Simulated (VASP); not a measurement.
# FeSi with SCAN: from relaxation to properties, part 7 of 10

How well does SCAN reproduce what experiment finds for FeSi? The cell is relaxed first, and properties follow on it. Left out of this account: 1 further run (phonons: its modes failed a check). The start is a computed cell from the Materials Project.

VASP 6.6.1, plane waves and PAW; the level of theory is named at each step.

Still holding for the runs below: The magnetic state follows from one typed start and may not be the lowest.

So far. Step 20 (Volume scan with SCAN, volume scale 1.06 (run 2)): The run ends at a pressure of -11.99 GPa, with forces up to 0.19 eV/Å. Step 22 (Fit for SCAN): The fitted volume lies +0.07 % from the relaxed one. The atoms bear forces along the scan, since they were held; freeing them would lower the modulus. The moment of the cell changes from 2.82 to 4.27 μB along the scan, so one smooth curve joins unlike magnetic states and the fitted constants suffer. The relaxed cell has a = 4.415 Å (conventional setting).

### 23. Optical spectrum (SCAN)

This step: SCAN, spin-polarised from a ferromagnetic start; plane waves and PAW (Fe, Si) (VASP 6.6.1).

LOPTICS sums transitions from filled to empty bands. The mesh is finer than in the run before. NBANDS is raised for it.

File INCAR:

```
SYSTEM = FeSi
PREC = Accurate
ENCUT = 400
EDIFF = 1E-06
NELM = 100
ISMEAR = 0
SIGMA = 0.05
LREAL = .FALSE.
ALGO = Normal
METAGGA = SCAN
LASPH = .TRUE.
NBANDS = 88
ISPIN = 2
MAGMOM = 1.207 1.207 1.207 1.207 -0.087 -0.087 -0.087 -0.087
LMAXMIX = 4
LORBIT = 11
LWAVE = .FALSE.
LCHARG = .FALSE.
KPAR = 4
LOPTICS = .TRUE.
NEDOS = 1500
CSHIFT = 0.1
```

File POSCAR:

```
FeSi
1.0
    4.4148076307      0.0000000000      0.0000000000
    0.0000000000      4.4148076307      0.0000000000
    0.0000000000      0.0000000000      4.4148076307
Fe Si
4 4
Direct
    0.8598900321      0.6401099679      0.3598900321
    0.6401099679      0.3598900321      0.8598900321
    0.3598900321      0.8598900321      0.6401099679
    0.1401099679      0.1401099679      0.1401099679
    0.1551726265      0.3448273735      0.6551726265
    0.3448273735      0.6551726265      0.1551726265
    0.6551726265      0.1551726265      0.3448273735
    0.8448273735      0.8448273735      0.8448273735
```

File KPOINTS:

```
Automatic mesh
0
Gamma
8 8 8
0 0 0
```

The projector-augmented-wave data sets are Fe and Si (PBE family, release 64).

The run is started by

```console
mpirun -np 4 vasp_std
```

The log of the run:

```text
[... set-up lines as in an earlier step ...]
 entering main loop
       N       E                     dE             d eps       ncg     rms          rms(c)
DAV:   1     0.241986438093E+03    0.24199E+03   -0.12064E+04 15920   0.511E+02
DAV:   2    -0.894470469714E+02   -0.33143E+03   -0.28384E+03 15872   0.159E+02
DAV:   3    -0.128265139203E+03   -0.38818E+02   -0.34032E+02 17520   0.559E+01
DAV:   4    -0.129501873095E+03   -0.12367E+01   -0.12253E+01 18664   0.108E+01
DAV:   5    -0.129515822624E+03   -0.13950E-01   -0.13946E-01 18272   0.108E+00    0.380E+01
DAV:   6    -0.128639698610E+03    0.87612E+00   -0.22877E+01 19936   0.634E+01    0.319E+01
DAV:   7    -0.114808698708E+03    0.13831E+02   -0.12391E+01 20704   0.385E+01    0.802E+00
DAV:   8    -0.115595299665E+03   -0.78660E+00   -0.88175E-01 17160   0.335E+00    0.407E+00
DAV:   9    -0.115493131106E+03    0.10217E+00   -0.15867E-01 19968   0.258E+00    0.169E+00
DAV:  10    -0.115482907325E+03    0.10224E-01   -0.45552E-02 18792   0.863E-01    0.507E-01
DAV:  11    -0.115483031194E+03   -0.12387E-03   -0.64931E-03 18552   0.359E-01    0.257E-01
DAV:  12    -0.115482461396E+03    0.56980E-03   -0.58659E-04 18656   0.955E-02    0.126E-01
DAV:  13    -0.115482697974E+03   -0.23658E-03   -0.14589E-04 17872   0.453E-02    0.541E-02
DAV:  14    -0.115482601796E+03    0.96178E-04   -0.58056E-05 17192   0.279E-02    0.138E-02
DAV:  15    -0.115482601330E+03    0.46648E-06   -0.11345E-05 17464   0.126E-02    0.863E-03
DAV:  16    -0.115482600488E+03    0.84197E-06   -0.26049E-06 17184   0.544E-03
   1 F= -.11548260E+03 E0= -.11547967E+03  d E =-.585962E-02  mag=     4.0644
 optical routines
 imaginary and real dielectric function
 direction            1
 direction            2
 direction            3
```

Run time: 3.6 min. Hardware: 4 MPI ranks of Intel Xeon 6975P-C (Granite Rapids), shared host; peak memory 2.7 GiB.

OUTCAR, selected parts (step 23):

```text
   k-points           NKPTS =     45   k-points in BZ     NKDIM =     45   number of bands    NBANDS=     88

   NELECT =      48.0000    total number of electrons

 E-fermi :  10.1064

 spin component 1
 k-point     1 :       0.0000    0.0000    0.0000
  band No.  band energies     occupation
    ...
     23       8.9741      1.00000
     24       8.9741      1.00000
     25       9.8934      1.00000
     26       9.8935      1.00000
     27       9.8937      1.00000
     28      13.0229      0.00000
     29      13.0230      0.00000
     30      13.0231      0.00000
     31      13.4895      0.00000
     32      13.4895      0.00000
    ...

 k-point     2 :       0.1250    0.0000    0.0000
  band No.  band energies     occupation
    ...
     22       8.9449      1.00000
     23       8.9832      1.00000
     24       9.1276      1.00000
     25       9.6923      1.00000
     26       9.8414      1.00000
     27      10.2782      0.00000
     28      12.4489      0.00000
     29      12.6168      0.00000
     30      12.9360      0.00000
     31      13.0087      0.00000
    ...

  Total       -0.1238031     -0.1238031     -0.1238031      0.0000000      0.0000000      0.0000000
  in kB       -2.3051894     -2.3051894     -2.3051894      0.0000000      0.0000000      0.0000000
  external PRESSURE =      -2.3051894 kB  Pullay stress =       0.0000000 kB

 POSITION                                       TOTAL-FORCE (eV/Angst)
 -----------------------------------------------------------------------------------
      3.79625      2.82596      1.58885         0.006255     -0.006255      0.006255
      2.82596      1.58885      3.79625        -0.006255      0.006255      0.006255
      1.58885      3.79625      2.82596         0.006255      0.006255     -0.006255
      0.61856      0.61856      0.61856        -0.006255     -0.006255     -0.006255
      0.68506      1.52235      2.89246         0.009162     -0.009162      0.009162
      1.52235      2.89246      0.68506        -0.009162      0.009162      0.009162
      2.89246      0.68506      1.52235         0.009162      0.009162     -0.009162
      3.72975      3.72975      3.72975        -0.009162     -0.009162     -0.009162
 -----------------------------------------------------------------------------------
    total drift:                               -0.000006     -0.000001     -0.000000

  FREE ENERGIE OF THE ION-ELECTRON SYSTEM (eV)
  ---------------------------------------------------
  free  energy   TOTEN  =      -115.4826004877 eV

  energy  without entropy=     -115.4767408695  energy(sigma->0) =     -115.47967068

 plasma frequency squared (from intraband transitions) (eV^2)
  --------------------------------------------------------------------------------------
       3.825      -0.000       0.000
      -0.000       3.825       0.000
       0.000       0.000       3.825

 magnetization (x)
# of ion       s       p       d       tot
------------------------------------------
    1        0.008  -0.002   1.179   1.185
    2        0.008  -0.002   1.179   1.185
    3        0.008  -0.002   1.179   1.185
    4        0.008  -0.002   1.179   1.185
    5       -0.021  -0.065   0.000  -0.086
    6       -0.021  -0.065   0.000  -0.086
    7       -0.021  -0.065   0.000  -0.086
    8       -0.021  -0.065   0.000  -0.086
--------------------------------------------------
tot         -0.053  -0.266   4.717   4.399

[... 8 parts as in an earlier step ...]

[... 13 further parts left out ...]
```

These are independent-particle spectra without excitons or local fields, and fine structure depends on the mesh and on CSHIFT. The intraband (Drude) part is not in this spectrum.

Numbers from this step:

| Item | Value |
| --- | --- |
| SCF cycles | 16 |
| bands | 88 |
| irreducible k-points | 45 |
| free energy (TOTEN) | -115.4826 eV |
| energy at zero smearing | -115.4797 eV |
| Fermi energy | 10.11 eV |
| pressure | -0.2305 GPa |
| moment of the cell, from the last line of the log | 4.064 μB |

Spin moment in the PAW sphere by atom:

| atom | spin moment in the PAW sphere (μB) |
| --- | --- |
| Fe1 | 1.19 |
| Fe2 | 1.19 |
| Fe3 | 1.19 |
| Fe4 | 1.19 |
| Si5 | -0.09 |
| Si6 | -0.09 |
| Si7 | -0.09 |
| Si8 | -0.09 |

The imaginary dielectric function, xx has structure finer than the step of the table below, so its rows give means over 1 eV, whole bins alone (the curve runs from 0 to 25.0 eV). Peaks (eV: height): 0.5: 39.1, 7.0: 16.0.

Imaginary dielectric function, xx against photon energy; means over each step:

| photon energy (eV) | imaginary dielectric function, xx |
| --- | --- |
| 1 | 24.8 |
| 2 | 14.7 |
| 3 | 12.6 |
| 4 | 10.0 |
| 5 | 11.3 |
| 6 | 13.6 |
| 7 | 14.6 |
| 8 | 10.5 |
| 9 | 6.73 |
| 10 | 4.46 |
| 11 | 3.35 |
| 12 | 2.57 |
| 13 | 2.11 |
| 14 | 1.64 |
| 15 | 1.22 |
| 16 | 0.919 |
| 17 | 0.736 |
| 18 | 0.619 |
| 19 | 0.531 |
| 20 | 0.451 |
| 21 | 0.372 |
| 22 | 0.352 |
| 23 | 0.341 |
| 24 | 0.316 |

Real dielectric function, xx against photon energy:

photon energy (eV), real dielectric function, xx and a bar from the least value:
```
      0.0       80.9 ##############################
      0.5       33.4 #############
      1.0        9.7 #####
      1.5       12.1 ######
      2.0       10.9 ######
      2.5        8.9 #####
      3.0        5.8 ####
      3.5        6.6 ####
      4.0        7.2 ####
      4.5        7.4 ####
      5.0        6.8 ####
      5.5        7.2 ####
      6.0        3.6 ###
      6.5        3.2 ###
      7.0       -0.5 ##
      7.5       -3.3 #
      8.0       -4.9 
      8.5       -5.0 
      9.0       -4.9 
      9.5       -4.8 
     10.0       -4.1 
     10.5       -3.6 #
     11.0       -3.4 #
     11.5       -2.9 #
     12.0       -2.8 #
     12.5       -2.4 #
     13.0       -2.3 #
     13.5       -2.2 #
     14.0       -2.0 #
     14.5       -1.9 #
     15.0       -1.7 #
     15.5       -1.5 #
     16.0       -1.4 #
     16.5       -1.2 #
     17.0       -1.0 #
     17.5       -0.9 #
     18.0       -0.8 #
     18.5       -0.7 ##
     19.0       -0.6 ##
     19.5       -0.5 ##
     20.0       -0.4 ##
     20.5       -0.4 ##
     21.0       -0.3 ##
     21.5       -0.2 ##
     22.0       -0.2 ##
     22.5       -0.1 ##
     23.0        0.0 ##
     23.5        0.0 ##
     24.0        0.0 ##
     24.5        0.0 ##
```

(Continued in part 8 of 10.)

[Lines on the potential files, build, host, timing and source positions are cut from VASP's logs without a mark.]

[Logs are printed without paths, hosts, clocks, repeated set-up lines and the standing remarks that a program may print on its own settings, such as how far it seeks lower states.]

[Hosts, paths, dates, database ids (printed as entryN), source tags and the programs' standing remarks are cut or masked in the printed files.]

[A measured line is paired with the nearest computed mode of its activity, which favours agreement.]

[In band tables of VASP the shares of atoms and orbitals are scaled to a sum of 1 inside the atoms' spheres.]
